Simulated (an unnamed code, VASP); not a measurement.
# RbAu: VASP beside the unnamed code

Aim: how closely do two programs agree when they are given the same cell, functional and k mesh? The cell comes out of the VASP series on this material, whose earlier steps may have relaxed, scaled or displaced it; both programs get it as it stands.

Main program and level: unnamed code; plane waves, with VASP 6.6.1 beside it; relaxation of cell and atoms at PBE and relaxation of cell and atoms at PBEsol with D3(BJ).

### Step 1. The structure

Symmetry: Pm-3m, No. 221, cubic system. The conventional cell has a = 4.202 Å, b = 4.202 Å, c = 4.202 Å, α = 90.00°, β = 90.00°, γ = 90.00°. Nearest to Au lie 8 Rb at 3.64 Å. Rb has 8 Au at 3.64 Å nearest. Farther neighbours are not listed.

Structure file:

```xyz
2
Lattice="4.2022 0.0000 0.0000 0.0000 4.2022 0.0000 0.0000 0.0000 4.2022" Properties=species:S:1:pos:R:3 pbc="T T T"
Au    0.0000    0.0000    0.0000
Rb    2.1011    2.1011    2.1011
```

### Step 2. VASP: relaxation of cell and atoms, PBE

The relaxed volume is the usual yardstick between codes: its relative difference is about their pressure difference at one cell divided by the bulk modulus.

Lines of VASP's logs that name or quote its potential files are left out.

The input, INCAR:

```
SYSTEM = RbAu
PREC = Accurate
ENCUT = 450
EDIFF = 1E-06
NELM = 100
ISMEAR = 1
SIGMA = 0.15
LREAL = .FALSE.
ALGO = Normal
GGA = PE
NBANDS = 16
LASPH = .TRUE.
LORBIT = 11
LWAVE = .FALSE.
LCHARG = .FALSE.
KPAR = 4
IBRION = 2
NSW = 50
ISIF = 3
EDIFFG = -0.006
```

The input, POSCAR:

```
RbAu
1.0
    4.2021707316      0.0000000000      0.0000000000
    0.0000000000      4.2021707316      0.0000000000
    0.0000000000      0.0000000000      4.2021707316
Au Rb
1 1
Direct
    0.0000000000      0.0000000000      0.0000000000
    0.5000000000      0.5000000000      0.5000000000
```

The input, KPOINTS:

```
Automatic mesh
0
Gamma
12 12 12
0 0 0
```

PAW data sets: Au and Rb_sv (PBE family, release 64).

Launch:

```console
mpirun -np 4 vasp_std
```

Numbers of over 12 decimals in the logs are rounded to 6 here.

The program printed:

```text
[banner, memory and clock lines left out]
running    4 mpi-ranks, on    1 nodes
 distrk:  each k-point on    1 cores,    4 groups
 distr:  one band on    1 cores,    1 groups

 POSCAR found type information on POSCAR AuRb
 POSCAR found :  2 types and       2 ions
 LDA part: xc-table for (Slater+PW92), standard interpolation
 POSCAR, INCAR and KPOINTS ok, starting setup
 FFT: planning ... GRIDC
 FFT: planning ... GRID_SOFT
 FFT: planning ... GRID
 WAVECAR not read
 entering main loop
       N       E                     dE             d eps       ncg     rms          rms(c)
DAV:   1     0.937861078912E+02    0.93786E+02   -0.85157E+03  2752   0.957E+02
DAV:   2    -0.703652104658E+00   -0.94490E+02   -0.89295E+02  3696   0.202E+02
DAV:   3    -0.469979571957E+01   -0.39961E+01   -0.39870E+01  4128   0.389E+01
DAV:   4    -0.477335837191E+01   -0.73563E-01   -0.73553E-01  3728   0.364E+00
DAV:   5    -0.477536067858E+01   -0.20023E-02   -0.20023E-02  3792   0.424E-01    0.347E+00
DAV:   6    -0.472230993746E+01    0.53051E-01   -0.12530E-01  3304   0.263E+00    0.176E+00
DAV:   7    -0.470822729867E+01    0.14083E-01   -0.20183E-02  3504   0.106E+00    0.724E-01
DAV:   8    -0.470788590059E+01    0.34140E-03   -0.94390E-03  3568   0.679E-01    0.162E-01
DAV:   9    -0.470825372564E+01   -0.36783E-03   -0.10061E-03  3120   0.216E-01    0.175E-02
DAV:  10    -0.470825855393E+01   -0.48283E-05   -0.32753E-05  3728   0.382E-02    0.118E-02
DAV:  11    -0.470826730445E+01   -0.87505E-05   -0.12051E-05  3064   0.230E-02    0.275E-03
DAV:  12    -0.470826749683E+01   -0.19238E-06   -0.26316E-07  2952   0.334E-03
   1 F= -.47082675E+01 E0= -.47083162E+01  d E =-.470827E+01
 curvature:   0.00 expect dE= 0.000E+00 dE for cont linesearch  0.000E+00
 trial: gam= 0.00000 g(F)=  0.000E+00 g(S)=  0.292E-04 ort = 0.000E+00 (trialstep = 0.100E+01)
 search vector abs. value=  0.292E-04
 bond charge predicted
       N       E                     dE             d eps       ncg     rms          rms(c)
DAV:   1    -0.470875401124E+01   -0.48671E-03   -0.79843E-03  2784   0.690E-01    0.137E-01
DAV:   2    -0.470831721339E+01    0.43680E-03   -0.15805E-03  2800   0.284E-01    0.396E-02
DAV:   3    -0.470829321543E+01    0.23998E-04   -0.48310E-05  3520   0.421E-02    0.243E-02
DAV:   4    -0.470828989109E+01    0.33243E-05   -0.32106E-05  3976   0.248E-02    0.631E-03
DAV:   5    -0.470829100042E+01   -0.11093E-05   -0.15032E-06  2632   0.955E-03    0.473E-03
DAV:   6    -0.470829172736E+01   -0.72693E-06   -0.31867E-07  1648   0.436E-03
   2 F= -.47082917E+01 E0= -.47083404E+01  d E =-.242305E-04
 trial-energy change:   -0.000024  1 .order   -0.000025   -0.000029   -0.000020
 step:   3.0976(harm=  3.0976)  dis= 0.00000  next Energy=    -4.708313 (dE=-0.453E-04)
 bond charge predicted
       N       E                     dE             d eps       ncg     rms          rms(c)
DAV:   1    -0.471034032149E+01   -0.20493E-02   -0.35135E-02  2712   0.145E+00    0.286E-01
DAV:   2    -0.470842355716E+01    0.19168E-02   -0.69871E-03  2744   0.598E-01    0.827E-02
DAV:   3    -0.470831729023E+01    0.10627E-03   -0.21306E-04  3392   0.884E-02    0.505E-02
DAV:   4    -0.470829954851E+01    0.17742E-04   -0.14075E-04  4016   0.520E-02    0.132E-02
DAV:   5    -0.470830272141E+01   -0.31729E-05   -0.66882E-06  3264   0.200E-02    0.986E-03
DAV:   6    -0.470830438732E+01   -0.16659E-05   -0.13711E-06  2600   0.832E-03    0.169E-03
DAV:   7    -0.470830434761E+01    0.39711E-07   -0.18320E-07  1504   0.281E-03
   3 F= -.47083043E+01 E0= -.47083529E+01  d E =-.368508E-04
 curvature:  -1.55 expect dE=-0.511E-05 dE for cont linesearch -0.511E-05
 trial: gam= 0.00000 g(F)=  0.149E-66 g(S)=  0.330E-05 ort =-0.982E-05 (trialstep = 0.142E+01)
 search vector abs. value=  0.330E-05
 reached required accuracy - stopping structural energy minimisation
```

Hardware: 4 MPI ranks of AMD EPYC 9R14 (Zen 4), shared host.

From OUTCAR (step 2):

```text
ion  position               nearest neighbor table
   1  0.000  0.000  0.000-   2 3.64   2 3.64   2 3.64   2 3.64   2 3.64   2 3.64   2 3.64   2 3.64

  LATTYP: Found a simple cubic cell.
 ALAT       =     4.2021707316

 Subroutine GETGRP returns: Found 48 space group operations
 (whereof 48 operations were pure point group operations)

The static configuration has the point symmetry O_h .

 Found     84 irreducible k-points:

   k-points           NKPTS =     84   k-points in BZ     NKDIM =     84   number of bands    NBANDS=     16

   dimension x,y,z NGX =    30 NGY =   30 NGZ =   30
   dimension x,y,z NGXF=    60 NGYF=   60 NGZF=   60

   ENCUT  =  450.0 eV  33.07 Ry    5.75 a.u.   7.27  7.27  7.27*2*pi/ulx,y,z

   NELECT =      20.0000    total number of electrons

 k-points in reciprocal lattice and weights: Automatic mesh
   0.00000000  0.00000000  0.00000000       0.001
   0.08333333  0.00000000  0.00000000       0.003
   0.16666667  0.00000000  0.00000000       0.003
   0.25000000  0.00000000  0.00000000       0.003
   0.33333333  0.00000000  0.00000000       0.003
   0.41666667  0.00000000  0.00000000       0.003
   0.50000000  0.00000000  0.00000000       0.002
   0.08333333  0.08333333  0.00000000       0.007
   0.16666667  0.08333333  0.00000000       0.014
[...]
0.50000000  0.50000000  0.41666667       0.003
   0.50000000  0.50000000  0.50000000       0.001

 average (electrostatic) potential at core
       1 -70.4606       2 -37.8052

 E-fermi :   1.8770

 k-point     1 :       0.0000    0.0000    0.0000
  band No.  band energies     occupation
    ...
      6      -1.2522      2.00000
      7      -1.2522      2.00000
      8      -0.8265      2.00000
      9      -0.8265      2.00000
     10      -0.8265      2.00000
     11       6.2457      0.00000
     12       6.2457      0.00000
     13       7.7048      0.00000
     14       7.7048      0.00000
     15       7.7048      0.00000
    ...

 k-point     2 :       0.0833    0.0000    0.0000
  band No.  band energies     occupation
    ...
      6      -1.2466      2.00000
      7      -1.2278      2.00000
      8      -0.8310      2.00000
      9      -0.8310      2.00000
     10      -0.8245      2.00000
     11       5.9861      0.00000
     12       6.2476      0.00000
     13       7.5475      0.00000
     14       7.5821      0.00000
     15       7.5821      0.00000
    ...

 k-point     3 :       0.1667    0.0000    0.0000
  band No.  band energies     occupation
    ...
      6      -1.2313      2.00000
      7      -1.1539      2.00000
      8      -0.8429      2.00000
      9      -0.8429      2.00000
     10      -0.8188      2.00000
     11       5.1824      0.00000
     12       6.2531      0.00000
     13       7.2938      0.00000
     14       7.2938      0.00000
     15       7.6781      0.00000
    ...

  Total        0.0067518      0.0067518      0.0067518     -0.0000000      0.0000000      0.0000000
  in kB        0.1464426      0.1464426      0.1464426     -0.0000000      0.0000000      0.0000000
  external PRESSURE =       0.1464426 kB  Pullay stress =       0.0000000 kB

  energy-cutoff  :      450.00
  volume of cell :       73.87
      direct lattice vectors                 reciprocal lattice vectors
     4.195858603 -0.000000000 -0.000000000     0.238330243  0.000000000 -0.000000000
    -0.000000000  4.195858603 -0.000000000     0.000000000  0.238330243  0.000000000
     0.000000000 -0.000000000  4.195858603     0.000000000  0.000000000  0.238330243

 POSITION                                       TOTAL-FORCE (eV/Angst)
 -----------------------------------------------------------------------------------
      0.00000      0.00000      0.00000        -0.000000      0.000000      0.000000
      2.09793      2.09793      2.09793         0.000000     -0.000000      0.000000
 -----------------------------------------------------------------------------------
    total drift:                                0.000000      0.000000     -0.000000

  FREE ENERGIE OF THE ION-ELECTRON SYSTEM (eV)
  ---------------------------------------------------
  free  energy   TOTEN  =        -4.7083043476 eV

  energy  without entropy=       -4.7084499826  energy(sigma->0) =       -4.70835289

 reached required accuracy - stopping structural energy minimisation

 total charge
# of ion       s       p       d       tot
------------------------------------------
    1        0.808   0.017   8.828   9.654
    2        1.943   5.340   0.027   7.311
--------------------------------------------------
tot          2.752   5.358   8.855  16.965

[... 3 further parts left out ...]
```

CONTCAR:

```
RbAu
   1.00000000000000
     4.1958586030378431   -0.0000000000000000   -0.0000000000000000
    -0.0000000000000000    4.1958586030378431   -0.0000000000000000
     0.0000000000000000   -0.0000000000000000    4.1958586030378431
  Au              Rb
     1     1
Direct
     0.0000000000000000    0.0000000000000000    0.0000000000000000
     0.5000000000000000    0.5000000000000000    0.5000000000000000
```

Methfessel-Paxton smearing is not meant for a cell with a gap.

### Step 3. The unnamed code: relaxation of cell and atoms, PBE

The unnamed code runs on its default PAW (the set named soft_2) files.

The same cell, functional, mesh and smearing now go to the unnamed code, which takes its cutoff from its data sets.

The input, input.yaml:

```yaml
crystal:
  lattice:
    - [4.2021707316, 0.0, 0.0]
    - [0.0, 4.2021707316, 0.0]
    - [0.0, 0.0, 4.2021707316]
  atoms:
    - { symbol: Au, position: [0.0, 0.0, 0.0] }
    - { symbol: Rb, position: [0.5, 0.5, 0.5] }
hamiltonian:
  xc: pbe
  pseudopotentials: { kind: paw }
kpoints:
  mp_grid: { grid: [12, 12, 12] }
scf:
  occupations: { method: methfessel_paxton, width: 0.15 }
relax:
  f_tol: 0.01
  max_steps: 60
  cell: { stress_tol: 0.05 }
output:
  forces: true
  stress: true
  write_density: true
  write_potential: true
  elf: true
  volumetric_format: npy
```

Launch:

```console
dft run input.yaml --threads 4 --pin off --max-ram 9216MiB --backend cpu --events-out ev --progress --plain --runs-dir out
```

The program printed:

```text
Engine: dft, aarch64-unknown-linux-gnu
Pseudopotentials: kind: paw
Pseudopotential: Au, paw, valence charge 19, recommended cutoff 420 eV (normal), Au.paw
Pseudopotential: Rb, paw, valence charge 9, recommended cutoff 420 eV (normal), Rb.paw
Functional definition: PBE
  parameter kappa = 0.804
  parameter beta = 0.066725
  exchange = pbe_x(kappa = kappa, mu = beta*pi^2/3)
  correlation = pbe_c(beta = beta)
Crystal: 2 atoms, lattice volume = 74.203 Å³
Basis set: ecut = 420 eV, 1419 PW (Γ), exchange–correlation on 60×60×60 points (8 copies of the dense FFT grid, shifted against one another)
Bands: 18, of which v1, the nominal top of the filled ones, is band 14 counted from 1 (13 counted from 0)
Symmetry: 48 space group operations
Space group: Pm-3m (ITA 221), of the structure as read, at distance tolerance 4.2e-5 Å
k-points: 84 of 1728
Non-local potential: Au, projectors of the file, l = 0: 3, l = 1: 2, l = 2: 2, l = 3: 1
Non-local potential: Rb, projectors of the file, l = 0: 3, l = 1: 2, l = 2: 2
PAW form: soft (Blöchl's): semilocal exchange-correlation on the pseudo side does not see the compensation charge
PAW one-centre angular grid: Au, 590 points (default); XC on 64 Gauss nodes
PAW one-centre angular grid: Rb, 110 points (default); XC on 64 Gauss nodes
Initial density: superposition of atomic densities (neutral atoms: chi_scale 0, normalization atom), corrected by the library's trained network
Initial wavefunctions: pseudopotential atomic-orbital guess
Functional: x = pbe(κ = 0.804, μ = 0.219515), c = pbe(β = 0.066725)
SCF iter   1: F=—  HF=-16417.217711 eV  |F-HF|=—  |Δ(HF+E_count)|=         —  Δρ=1.05e-3  dr2=1.19e-3  ethr=1.77e-3  ⟨swp⟩=6.0  Hψ=7547  notcnv=0
preconditioner: auto → Resta (q_TF=auto, 2.319 Å⁻¹)  ε∞=4.8  [insulator: Δε(μ)=0.435 eV  Ē_g=9.354 eV  σ=0.150 eV  W_gap=0.81  n_scr=18 (ndim 8)  ℏωp=18.3 eV  f_vac=0.028  D(μ)=0.01/eV (n_scr^D=0)  ε∞_Penn≈4.8]
SCF iter   2: F=—  HF=-16417.219467 eV  |F-HF|=—  |Δ(HF+E_count)|=   1.76e-3  S|Δr|=    0.00e0  Δρ=3.62e-4  dr2=4.57e-5  ethr=4.27e-6  ⟨swp⟩=3.1  Hψ=3833  notcnv=0
SCF iter   3: F=—  HF=-16417.219605 eV  |F-HF|=—  |Δ(HF+E_count)|=   1.38e-4  S|Δr|=    0.00e0  Δρ=1.91e-4  dr2=1.20e-5  ethr=1.63e-7  ⟨swp⟩=2.7  Hψ=2662  notcnv=0
SCF iter   4: F=—  HF=-16417.219703 eV  |F-HF|=—  |Δ(HF+E_count)|=   9.85e-5  S|Δr|=    0.00e0  Δρ=3.13e-5  dr2=6.32e-7  ethr=4.29e-8  ⟨swp⟩=2.0  Hψ=2692  notcnv=0
SCF iter   5: F=-16417.219706 eV  HF=-16417.219706 eV  |F-HF|=4.73e-8  |Δ(HF+E_count)|=   2.21e-6  S|Δr|=    0.00e0  Δρ=6.50e-6  dr2=3.59e-8  ethr=3.57e-10  ⟨swp⟩=9.9  Hψ=10189  notcnv=0
SCF 1 converged in 5 iterations: F = -16417.219706 eV  dr2 = 3.59e-8
  greatest PAW one-centre occupation: 1.000 electrons in one spin orbital (limit 2), on the Au atom at site 0 (counted from 0), in its partial waves of l = 0
relax step   1: F+E_penalty+E_count = -16417.21970566 eV  Δ(F+E_penalty+E_count) = +0.000e0 eV  max|allowed force component| = 2.794e-31 eV/Å  Δτ_max = 0.0000 Å  P = -0.061 GPa  Ω = 74.203 Å³  (5 SCF iters, dr2 threshold 1.00e-7 eV, accepted)
[...]
relax step   2: F+E_penalty+E_count = -16417.21975237 eV  Δ(F+E_penalty+E_count) = -4.671e-5 eV  max|allowed force component| = 4.026e-31 eV/Å  Δτ_max = 0.0000 Å  P = -0.042 GPa  Ω = 74.086 Å³  energy of the carried Pulay correction = +9.240e-6 eV  (5 SCF iters, dr2 threshold 9.19e-9 eV, accepted)
[...]
relax step   3: F+E_penalty+E_count = -16417.21974193 eV  Δ(F+E_penalty+E_count) = +1.045e-5 eV  max|allowed force component| = 2.367e-30 eV/Å  Δτ_max = 0.0000 Å  P = -0.042 GPa  Ω = 74.086 Å³  stress off target by 4.19e-2 GPa  SCF on the basis re-selected at this cell (its energy is not comparable with the rows above)  (5 SCF iters)
basis re-selected at this cell: Δ(F+E_penalty+E_count) = +1.045e-5 eV, ΔP = +0.000 GPa vs the last step (what re-selecting the basis moved, of the pressure what is left beyond the Pulay correction that the steps carried, after the strain that the cell walked since its last selection, with what the two solves' SCF thresholds leave and, on support functions, any second-order correction that the steps lacked; it is no m [...]
SCF converged after 5 iterations
Stability not checked: this state was not tested for a lower state beside it, because cold or Methfessel-Paxton smearing, or corrected tetrahedra, fill the levels in a way that the test cannot read (fill_not_monotonic; see scf.lower_state_search)
Free energy (F): -16417.219742 eV
Harris-Foulkes:  -16417.219742 eV  (|F-HF|=3.64e-12)
Internal energy: -16417.219888 eV  (E = F + TS)
E sigma→0 (E₀):  -16417.219778 eV
Entropy (-TS):   0.000146 eV (0.073 meV/atom)
Fermi energy:    6.796633 eV
Step filling:    the computed levels leave a gap of 0.4145 eV = 2.8 smearing widths at the electron count; against every level under it full and every level over it empty, smearing changes F+E_penalty+E_count by +0.052 meV and its σ→0 estimate by +0.016 meV
--- Per-component energies (eV) ---
  E_band       = -508.186693
  E_kinetic    = 800.833199
  E_local      = -3577.956819  (includes V_loc(G=0)·N_el)
  E_nonlocal   = 246.359479
  E_hartree    = 1417.800650
  E_xc         = -358.737380
  E_vxc        = -411.957863  (∫ρ·V_xc dr)
  E_paw        = -12325.537715  (= ΣΔE_a)
  E_vpaw       = -401.067401  (= ΣTr[D̂ρ^β])
  E_aug_tail   = 0.001416  (compensation charges beyond the density's cutoff)
  E_ewald      = -2619.982719
  E_smearing   = 0.000146  (= −TS)
  E_closure    = -0.000000  (closes the sum)
  Σ components = -16417.219742   (vs F -16417.219742, Δ=0.00e0)
--- Forces (eV/Å), atoms counted from 1 ---
  atom   1  Au     0.00000000     0.00000000    -0.00000000
  atom   2  Rb    -0.00000000     0.00000000     0.00000000
  max |Σ_I F_I| component: 4.21e-30 eV/Å
--- Stress (GPa, compression-positive) ---
       -0.041917       0.000000      -0.000000
        0.000000      -0.041917       0.000000
       -0.000000       0.000000      -0.041917
  P = ⅓ Tr σ = -0.0419 GPa (-0.419 kbar)
--- Band table (eV; the first three rows and the last of 84) ---
  k-point 0: bands = [... 10 lower, 3.6733, 4.0977, 4.0977, 4.0977, 11.1638, 11.1638, 12.6010, 12.6010]
  k-point 1: bands = [... 10 lower, 3.6977, 4.0932, 4.0932, 4.0997, 10.9017, 11.1658, 12.4477, 12.4810]
  k-point 2: bands = [... 10 lower, 3.7712, 4.0811, 4.0811, 4.1052, 10.0955, 11.1715, 12.1980, 12.1980]
  k-point 83: bands = [... 10 lower, 3.9278, 4.3250, 4.3250, 6.4421, 8.2935, 8.2935, 8.2935, 14.2773]
--- Relaxed structure (2 steps of the walk, 2 accepted, 1 SCFs on fresh bases) ---
  F+E_penalty+E_count = -16417.21974193 eV   max|allowed force component| = 2.367e-30 eV/Å   (the final SCF, on the basis selected at the relaxed cell)
  cell:  # Å, volume = 74.0861 Å³
    - [4.199963, 0, 0]
    - [0.0, 4.199963, 0]
    - [0, 0, 4.199963]
  atoms:
    - { symbol: Au, position: [0, 0, 0] }
    - { symbol: Rb, position: [0.5, 0.5, 0.5] }
```

The job ended after 4 s (4 threads of Arm Neoverse V2, shared host; peak memory 0.43 GiB).

### Step 4. Comparison

Known differences besides the PAW data sets themselves: both relaxations stop at a tolerance, which leaves soft axes loose, and VASP keeps its plane-wave basis; the data sets hold 28 valence electrons in the unnamed code (default PAW (the set named soft_2) files) and 20 in VASP; the cutoff is 420 eV in the unnamed code and 450 eV in VASP; the unnamed code adds a Pulay correction to the stress that steers its cell, VASP none. Total energies have different zeros and are not compared.

Both answers:

| quantity | unnamed code | VASP | difference |
| --- | --- | --- | --- |
| volume (Å³) | 74.09 | 73.87 | +0.29 % |
| edge a after relaxation, in the typed setting (Å) | 4.200 | 4.196 | +0.10 % |

The walks stopped with -0.04 GPa left in the unnamed code and 0.01 GPa in VASP; each walk ends within a tolerance, so the volume difference is uncertain by about these residues over the bulk modulus, most in soft cells.

[end of part 1 of 2]

[Lines on the potential files, build, host, timing and source positions are cut from VASP's logs without a mark.]

[Logs are printed without paths, hosts, clocks, repeated set-up lines and the standing remarks that a program may print on its own settings, such as how far it seeks lower states.]

[Hosts, paths, dates, database ids (printed as entryN), source tags and the programs' standing remarks are cut or masked in the printed files.]
